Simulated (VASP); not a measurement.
# BN: G0W0 on PBE, by k mesh

BN, sheet, 2 atoms in the cell. PBE, GW; PAW potentials B_GW, N_GW (PBE set).

| k mesh | Quasiparticle gap on the mesh (eV) | Gap of the starting point on the mesh (eV) | Quasiparticle gap at the zone centre (eV) | Starting gap at the zone centre (eV) | Correction of the gap between the band edges on the mesh (eV) | Time (s) |
|---|---|---|---|---|---|---|
| 3 × 3 × 1 | 5.68 | 4.47 | 6.13 | 4.96 | 1.21 | 16 |
| 9 × 9 × 1 | 5.77 | 4.50 | 6.24 | 5.00 | 1.27 | 134 |
| 12 × 12 × 1 | 5.75 | 4.44 | 6.22 | 5.00 | 1.32 | 272 |

Limits: the sum over empty states is short: their number is 0.6 times that of the plane waves under the response cutoff; row 1: the gaps are those between levels on the 3 × 3 × 1 mesh, and the dielectric constant is that of this mesh, not the crystal's own; the mesh is coarse, so gaps may be off by 0.1 eV or more; the cell has 9 Å of vacuum and the Coulomb term isn't truncated, so periodic images screen the sheet, and a lone sheet's gap is wider.

## Input of the first row

INCAR.step1:
```
ALGO = Normal
EDIFF = 1E-8
ENCUT = 500
GGA = PE
ISMEAR = 0
LASPH = T
LCHARG = F
LREAL = F
LWAVE = T
NELM = 150
PREC = Accurate
SIGMA = 0.05
```

INCAR.step2, as INCAR.step1 but for:
```
- ALGO = Normal
- NELM = 150
+ ALGO = Exact
+ ISTART = 1
+ LOPTICS = T
+ NBANDS = 52
+ NELM = 1
```

INCAR.step3:
```
ALGO = EVGW0
ENCUT = 500
ENCUTGW = 80
GGA = PE
ISMEAR = 0
ISTART = 1
LASPH = T
LCHARG = F
LREAL = F
LWAVE = F
NBANDS = 52
NBANDSGW = 8
NELMGW = 1
NOMEGA = 96
OMEGAMAX = 30
PREC = Accurate
PRECFOCK = Fast
SIGMA = 0.05
```

KPOINTS:
```
k-points
0
Gamma
  3 3 1
```

POSCAR:
```
BN
1.0
    2.5080409239      0.0000000000      0.0000000000
   -1.2467107647     -2.1762310413      0.0000000000
    0.0000000000      0.0000000000     -9.0507998313
B N
1 1
Direct
    0.0000000000      0.0000000000      0.5028063725
    0.3027335000      0.6427105000      0.4971936275
```

Commands (each step's output is kept before the next begins):
```
cat potpaw_PBE.64/B_GW/POTCAR potpaw_PBE.64/N_GW/POTCAR > POTCAR
cp INCAR.step1 INCAR
mpirun -np 4 vasp_std > vasp.out
cp INCAR.step2 INCAR
mpirun -np 4 vasp_std > vasp.out
cp INCAR.step3 INCAR
mpirun -np 4 vasp_std > vasp.out
```

Changes of the last row against the first:
```
(all steps)
+ KPAR = 4
(KPOINTS)
-  3 3 1
+  12 12 1
```

VASP 6.6.1 took 16 s on 4 cores (Intel Xeon Platinum 8259CL @ 2.50GHz (Skylake/Cascade Lake)), a shared host.
